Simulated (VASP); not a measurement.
# NaHg3 (Pm-3m) in VASP: notebook, part 2 of 2

VASP 6.6.1.

## Step 3: Single point, PBEsol+D3(BJ)

This run uses another cell than the first one, of 24.98 Å³/atom.

INCAR reads:

```
SYSTEM = NaHg3
ALGO = Normal
EDIFF = 1E-6
ENCUT = 500
GGA = PS
GGA_COMPAT = .FALSE.
ISIF = 2
ISMEAR = -1
IVDW = 12
LASPH = .TRUE.
LCHARG = .FALSE.
LREAL = .FALSE.
LWAVE = .FALSE.
NBANDS = 30
NELM = 120
PREC = Accurate
SIGMA = 0.1
```

KPOINTS reads:

```
k-points
0
G
  5 5 5
  0 0 0
```

POSCAR reads:

```
NaHg3
1.0
    4.6406290000      0.0000000000      0.0000000000
    0.0000000000      4.6406290000      0.0000000000
    0.0000000000      0.0000000000      4.6406290000
Na Hg
1 3
Direct
    0.0000000000      0.0000000000      0.0000000000
    0.0000000000      0.5000000000      0.5000000000
    0.5000000000      0.0000000000      0.5000000000
    0.5000000000      0.5000000000      0.0000000000
```

Potentials or basis: VASP PAW PBE potentials, release 64 (Na_pv, Hg).

The run is started by

```sh
> cat potpaw_PBE.64/Na_pv/POTCAR potpaw_PBE.64/Hg/POTCAR > POTCAR
> mpirun -np 1 vasp_std > vasp.out
```

OUTCAR:

```text
SYSTEM = NaHg3
   EDIFF = 1E-6
   ENCUT = 500
   GGA = PS
   ISIF = 2
   ISMEAR = -1
   IVDW = 12
   LASPH = .TRUE.
   LREAL = .FALSE.
   NELM = 120
   PREC = Accurate
 IVDW          = 12

 ion  position               nearest neighbor table
   1  0.000  0.000  0.000-   2 3.28   3 3.28   4 3.28   2 3.28   3 3.28   2 3.28   4 3.28   2 3.28
                             3 3.28   4 3.28   3 3.28   4 3.28
   2  0.000  0.500  0.500-   1 3.28   3 3.28   4 3.28   1 3.28   4 3.28   1 3.28   3 3.28   1 3.28
                             3 3.28   4 3.28   4 3.28   3 3.28
   3  0.500  0.000  0.500-   1 3.28   2 3.28   4 3.28   1 3.28   4 3.28   2 3.28   4 3.28   4 3.28
                             1 3.28   2 3.28   1 3.28   2 3.28
   4  0.500  0.500  0.000-   1 3.28   2 3.28   3 3.28   2 3.28   3 3.28   1 3.28   3 3.28   3 3.28
                             1 3.28   2 3.28   2 3.28   1 3.28

  LATTYP: Found a simple cubic cell.
 ALAT       =     4.6406290000

  Lattice vectors:

 A1 = (   4.6406290000,   0.0000000000,   0.0000000000)
 A2 = (   0.0000000000,   4.6406290000,   0.0000000000)
 A3 = (   0.0000000000,   0.0000000000,   4.6406290000)

Analysis of symmetry for initial positions (statically):
=====================================================================
 Subroutine PRICEL returns:
 Original cell was already a primitive cell.

 Routine SETGRP: Setting up the symmetry group for a
 simple cubic supercell.

 Subroutine GETGRP returns: Found 48 space group operations
 (whereof 48 operations were pure point group operations)
 out of a pool of 48 trial point group operations.

The static configuration has the point symmetry O_h .

Analysis of symmetry for dynamics (positions and initial velocities):
=====================================================================
 Subroutine PRICEL returns:
 Original cell was already a primitive cell.

 Routine SETGRP: Setting up the symmetry group for a
 simple cubic supercell.

[... 111 lines left out ...]
   IMIX   =      4    mixing-type and parameters
     AMIX     =   0.40;   BMIX     =  1.00
     AMIX_MAG =   1.60;   BMIX_MAG =  1.00
  volume/ion in A,a.u.               =      24.98       168.60
  Fermi-wavevector in a.u.,A,eV,Ry     =   1.235912  2.335535 20.782598  1.527478
  Thomas-Fermi vector in A             =   2.370542
   LORBIT       =      0    0 simple, 1 ext, 2 COOP (PROOUT), +10 PAW based schemes
   GGA     = PS    functional components
   LHFCALC =     F    Hartree Fock is set to
   AEXX    =    0.0000 exact exchange contribution
   IVDW    =    12    specifies the selected vdW correction
   LEPSILON=     F    determine dielectric tensor
   LRPA    =     F    only Hartree local field effects (RPA)
 non-spin polarized calculation
  energy-cutoff  :      500.00
  volume of cell :       99.94
 maximum number of plane-waves:      2550
 NGX is ok and might be reduce to    36
   NGX = 17   NGY = 17   NGZ = 17

 number of electron      43.0000006 magnetization

 Free energy of the ion-electron system (eV)
  ---------------------------------------------------
  ext. energy  EPLUGINS =         0.00000000
  ---------------------------------------------------
  free energy    TOTEN  =        -3.88634983 eV

  energy without entropy =       -3.84780889  energy(sigma->0) =       -3.86707936

 E-fermi :   1.9659     XC(G=0):  -9.9565

 val. band max:        1.8925718058   @ k =   0.4000   0.0000   0.0000
 cond. band min:       2.2422543121   @ k =   0.4000   0.2000   0.2000
 fundamental gap:      0.3496825062
 Fermi energy:         1.9659160832

 k-point     1 :       0.0000    0.0000    0.0000
  band No.  band energies     occupation
      1     -22.1444      2.00000
      2     -22.1444      2.00000
      3     -22.1444      2.00000
      4      -6.2113      2.00000
      5      -5.5405      2.00000
      6      -5.5405      2.00000
[... 319 lines left out ...]
     29      13.2554      0.00000
     30      13.2621      0.00000

------------------------ aborting loop because EDIFF is reached ----------------------------------------

 Edisp (eV)   -1.36639

 E8    (eV) :    -0.9348

  FORCE on cell =-STRESS in cart. coord.  units (eV):
  Direction    XX          YY          ZZ          XY          YZ          ZX
  --------------------------------------------------------------------------------------
  -------------------------------------------------------------------------------------
  Total      -2.46601    -2.46601    -2.46601    -0.00000     0.00000    -0.00000
  in kB     -39.53444   -39.53444   -39.53444    -0.00000     0.00000    -0.00000
  external pressure =      -39.53 kB  Pullay stress =        0.00 kB

 VOLUME and BASIS-vectors are now :
 -----------------------------------------------------------------------------
  energy-cutoff  :      500.00
  volume of cell :       99.94
      direct lattice vectors                 reciprocal lattice vectors
     4.640629000  0.000000000  0.000000000     0.215488030  0.000000000  0.000000000
     0.000000000  4.640629000  0.000000000     0.000000000  0.215488030  0.000000000
     0.000000000  0.000000000  4.640629000     0.000000000  0.000000000  0.215488030

 POSITION                                       TOTAL-FORCE (eV/Angst)
 -----------------------------------------------------------------------------------
      0.00000      0.00000      0.00000         0.000000      0.000000      0.000000
      0.00000      2.32031      2.32031         0.000000      0.000000      0.000000
      2.32031      0.00000      2.32031         0.000000      0.000000      0.000000
      2.32031      2.32031      0.00000         0.000000      0.000000      0.000000
 -----------------------------------------------------------------------------------
    total drift:                                0.000000      0.000000      0.000000

  FREE ENERGIE OF THE ION-ELECTRON SYSTEM (eV)
  ---------------------------------------------------
  free  energy   TOTEN  =        -5.2527406433 eV

  energy  without entropy=       -5.2141996995  energy(sigma->0) =       -5.23347017
```

OSZICAR:

```text
N       E                     dE             d eps       ncg     rms          rms(c)
DAV:   1     0.369340389911E+03    0.36934E+03   -0.20384E+04   624   0.140E+03
DAV:   2     0.120538826458E+02   -0.35729E+03   -0.34110E+03   624   0.393E+02
DAV:   3    -0.396716508252E+01   -0.16021E+02   -0.15894E+02   672   0.909E+01
DAV:   4    -0.411979138518E+01   -0.15263E+00   -0.15249E+00   660   0.868E+00
DAV:   5    -0.412140941864E+01   -0.16180E-02   -0.16180E-02   642   0.840E-01    0.393E+00
DAV:   6    -0.390311958005E+01    0.21829E+00   -0.57883E-01   660   0.601E+00    0.333E+00
DAV:   7    -0.388903475547E+01    0.14085E-01   -0.47031E-02   636   0.132E+00    0.200E+00
DAV:   8    -0.388634955167E+01    0.26852E-02   -0.49495E-03   654   0.625E-01    0.116E-01
DAV:   9    -0.388633314490E+01    0.16407E-04   -0.41123E-04   684   0.169E-01    0.383E-02
DAV:  10    -0.388635046992E+01   -0.17325E-04   -0.44386E-05   636   0.586E-02    0.909E-03
DAV:  11    -0.388634983112E+01    0.63880E-06   -0.25599E-06   556   0.139E-02
   1 F= -.52527406E+01 E0= -.52334702E+01  d E =-.385409E-01
```

stdout:

```text
POSCAR found type information on POSCAR NaHg
 POSCAR found :  2 types and       4 ions
 scaLAPACK will be used
 -----------------------------------------------------------------------------
|                                                                             |
|                                                                             |
|     You enforced a specific xc type in the INCAR file but a different       |
|     I HOPE YOU KNOW WHAT YOU ARE DOING!                                     |
|                                                                             |
 -----------------------------------------------------------------------------

 LDA part: xc-table for (Slater+PW92), standard interpolation
 POSCAR, INCAR and KPOINTS ok, starting setup
 FFT: planning ... GRIDC
 FFT: planning ... GRID_SOFT
 FFT: planning ... GRID
 WAVECAR not read
 entering main loop
```

Wall time 21 s (1 thread of Intel Xeon (Emerald Rapids), shared host); peak memory 0.21 GiB.

Results:

| Quantity | Value |
| --- | --- |
| Free energy | -5.2527 eV |
| Pressure | -4.0 GPa |
| Band gap on the k mesh | zero (an odd number of electrons rules out a gap without spin polarisation) |
| Dispersion energy per atom | -0.342 eV |

Levels at points of the mesh, in eV from the Fermi level:
```
           k point  band 18  band 19  band 20  band 21  band 22  band 23  band 24  band 25
(0.00, 0.00, 0.00)    -5.82    -5.82    -0.29    -0.29     0.37     0.37     0.37     5.15
```

Caveat: three body term missing; the cell stands under tension; the PAW data sets were made with another functional, which shifts forces and pressure a little; spin-orbit coupling is left out, which moves the levels of the heavy elements.

## Step 4: Single point, PBEsol+D3(BJ)

This run uses another cell than the first one, of 24.36 Å³/atom.

INCAR reads:

```
  PREC = Accurate
  ENCUT = 500
  EDIFF = 1E-6
  ISMEAR = -1
  SIGMA = 0.1
  LREAL = F
  LASPH = T
  NELM = 120
  ALGO = Normal
  ISIF = 2
  LWAVE = F
  LCHARG = T
  GGA = PS
  IVDW = 12
  LELF = T
  LVHAR = T
  NBANDS = 30
  GGA_COMPAT = F
```

KPOINTS reads:

```
regular mesh
0
Gamma
  5 5 5
```

POSCAR reads:

```
NaHg3
1.0
    4.6016302739      0.0000000000      0.0000000000
    0.0000000000      4.6016302739      0.0000000000
    0.0000000000      0.0000000000      4.6016302739
Na Hg
1 3
Direct
    0.0000000000      0.0000000000      0.0000000000
    0.0000000000      0.5000000000      0.5000000000
    0.5000000000      0.0000000000      0.5000000000
    0.5000000000      0.5000000000      0.0000000000
```

The run is started by

```sh
> cat potpaw_PBE.64/Na_pv/POTCAR potpaw_PBE.64/Hg/POTCAR > POTCAR
> mpirun -np 1 vasp_std > vasp.out
```

Run time: 20 s. Hardware: 1 thread of Intel Xeon 8481C, shared host; peak memory 0.21 GiB.

The run converged. Its results:

- Free energy: -5.3108 eV
- Pressure: -3.7 GPa
- Band gap on the k mesh: zero (an odd number of electrons rules out a gap without spin polarisation)
- Dispersion energy per atom: -0.351 eV

Levels at points of the mesh, in eV from the Fermi level:
```
           k point  band 18  band 19  band 20  band 21  band 22  band 23  band 24  band 25
(0.00, 0.00, 0.00)    -5.85    -5.85    -0.21    -0.21     0.32     0.32     0.32     5.26
```

Caveat: three body term missing; the cell stands under tension; the PAW data sets were made with another functional, which shifts forces and pressure a little; spin-orbit coupling is left out, which moves the levels of the heavy elements.

## Step 5: Single point, PBEsol+D3(BJ)

This run uses another cell than the first one, of 27.48 Å³/atom.

INCAR reads:

```
PREC = Accurate
ENCUT = 500
EDIFF = 1E-6
ISMEAR = -1
SIGMA = 0.1
LREAL = False
LASPH = True
NELM = 120
ALGO = Normal
ISIF = 2
LWAVE = False
LCHARG = True
GGA = PS
IVDW = 12
LELF = True
LVHAR = True
NBANDS = 30
GGA_COMPAT = False
```

KPOINTS reads:

```
Automatic mesh
0
Gamma
  5 5 5
```

POSCAR reads:

```
NaHg3
1.0
    4.7904290399      0.0000000000      0.0000000000
    0.0000000000      4.7904290399      0.0000000000
    0.0000000000      0.0000000000      4.7904290399
Na Hg
1 3
Direct
    0.0000000000      0.0000000000      0.0000000000
    0.0000000000      0.5000000000      0.5000000000
    0.5000000000      0.0000000000      0.5000000000
    0.5000000000      0.5000000000      0.0000000000
```

The run is started by

```sh
> cat potpaw_PBE.64/Na_pv/POTCAR potpaw_PBE.64/Hg/POTCAR > POTCAR
> mpirun -np 1 vasp_std > vasp.out
```

Run time: 21 s. Hardware: 1 thread of Intel Xeon 8481C, shared host; peak memory 0.22 GiB.

The run converged. Its results:

* Free energy: -4.9828 eV
* Pressure: -4.8 GPa
* Band gap on the k mesh: zero (an odd number of electrons rules out a gap without spin polarisation)
* Dispersion energy per atom: -0.309 eV

Levels at points of the mesh, in eV from the Fermi level:
```csv
k point,band 18,band 19,band 20,band 21,band 22,band 23,band 24,band 25
"(0.00, 0.00, 0.00)",-5.85,-5.85,-0.67,-0.67,0.46,0.46,0.46,4.63
```

Caveat: three body term missing; the cell stands under tension; the PAW data sets were made with another functional, which shifts forces and pressure a little; spin-orbit coupling is left out, which moves the levels of the heavy elements.

## Step 6: Single point, PBEsol+D3(BJ)

This run uses another cell than the first one, of 26.86 Å³/atom.

INCAR reads:

```
ALGO = Normal ; EDIFF = 1E-6
ENCUT = 500 ; GGA = PS
GGA_COMPAT = F ; ISIF = 2
ISMEAR = -1 ; IVDW = 12
LASPH = T ; LCHARG = F
LREAL = F ; LWAVE = F
NBANDS = 30 ; NELM = 120
PREC = Accurate ; SIGMA = 0.1
```

KPOINTS reads:

```
k-points
0
Gamma
  5 5 5
```

POSCAR reads:

```
NaHg3
1.0
    4.7538594532      0.0000000000      0.0000000000
    0.0000000000      4.7538594532      0.0000000000
    0.0000000000      0.0000000000      4.7538594532
Na Hg
1 3
Direct
    0.0000000000      0.0000000000      0.0000000000
    0.0000000000      0.5000000000      0.5000000000
    0.5000000000      0.0000000000      0.5000000000
    0.5000000000      0.5000000000      0.0000000000
```

Potentials or basis: VASP PAW PBE potentials, release 64 (Na_pv, Hg).

The run is started by

```sh
> cat potpaw_PBE.64/Na_pv/POTCAR potpaw_PBE.64/Hg/POTCAR > POTCAR
> mpirun -np 1 vasp_std > vasp.out
```

Run time: 20 s. Hardware: 1 thread of Intel Xeon 8481C, shared host; peak memory 0.22 GiB.

The run converged. Its results:

```yaml
Free_energy: -5.0555 eV
Pressure: -4.7 GPa
Band_gap_on_the_k_mesh: zero (an odd number of electrons rules out a gap without spin polarisation)
Dispersion_energy_per_atom: -0.317 eV
```

Levels at points of the mesh, in eV from the Fermi level:
```tsv
k point	band 19	band 20	band 21	band 22	band 23	band 24
(0.00, 0.00, 0.00)	-5.83	-0.57	-0.57	0.45	0.45	0.45
```

Caveat: three body term missing; the cell stands under tension; the PAW data sets were made with another functional, which shifts forces and pressure a little; spin-orbit coupling is left out, which moves the levels of the heavy elements.

## Step 7: Overview

| cell | gap on the mesh (eV) | pressure (GPa) |
| --- | --- | --- |
| a = 4.480 Å, 4 atoms | none | -2.3 |
| a = 4.641 Å, 4 atoms | none | -4.0 |
| a = 4.602 Å, 4 atoms | none | -3.7 |
| a = 4.790 Å, 4 atoms | none | -4.8 |
| a = 4.754 Å, 4 atoms | none | -4.7 |

Alike in all rows: task single point; level PBEsol+D3(BJ); potentials or basis VASP PAW PBE potentials, release 64 (Na_pv, Hg); no spin polarisation; k mesh 5 × 5 × 5; cutoff (eV) 500; smearing fermi-dirac 0.1 eV.

Caveats: three body term missing; the PAW data sets were made with another functional, which shifts forces and pressure a little; spin-orbit coupling is left out, which moves the levels of the heavy elements; the cell stands under tension (at least some runs).

Total energies depend on the potentials used, so only differences within one code and one set of settings carry meaning.

The gap in the log of VASP goes by the Fermi energy; the results here count the filled bands.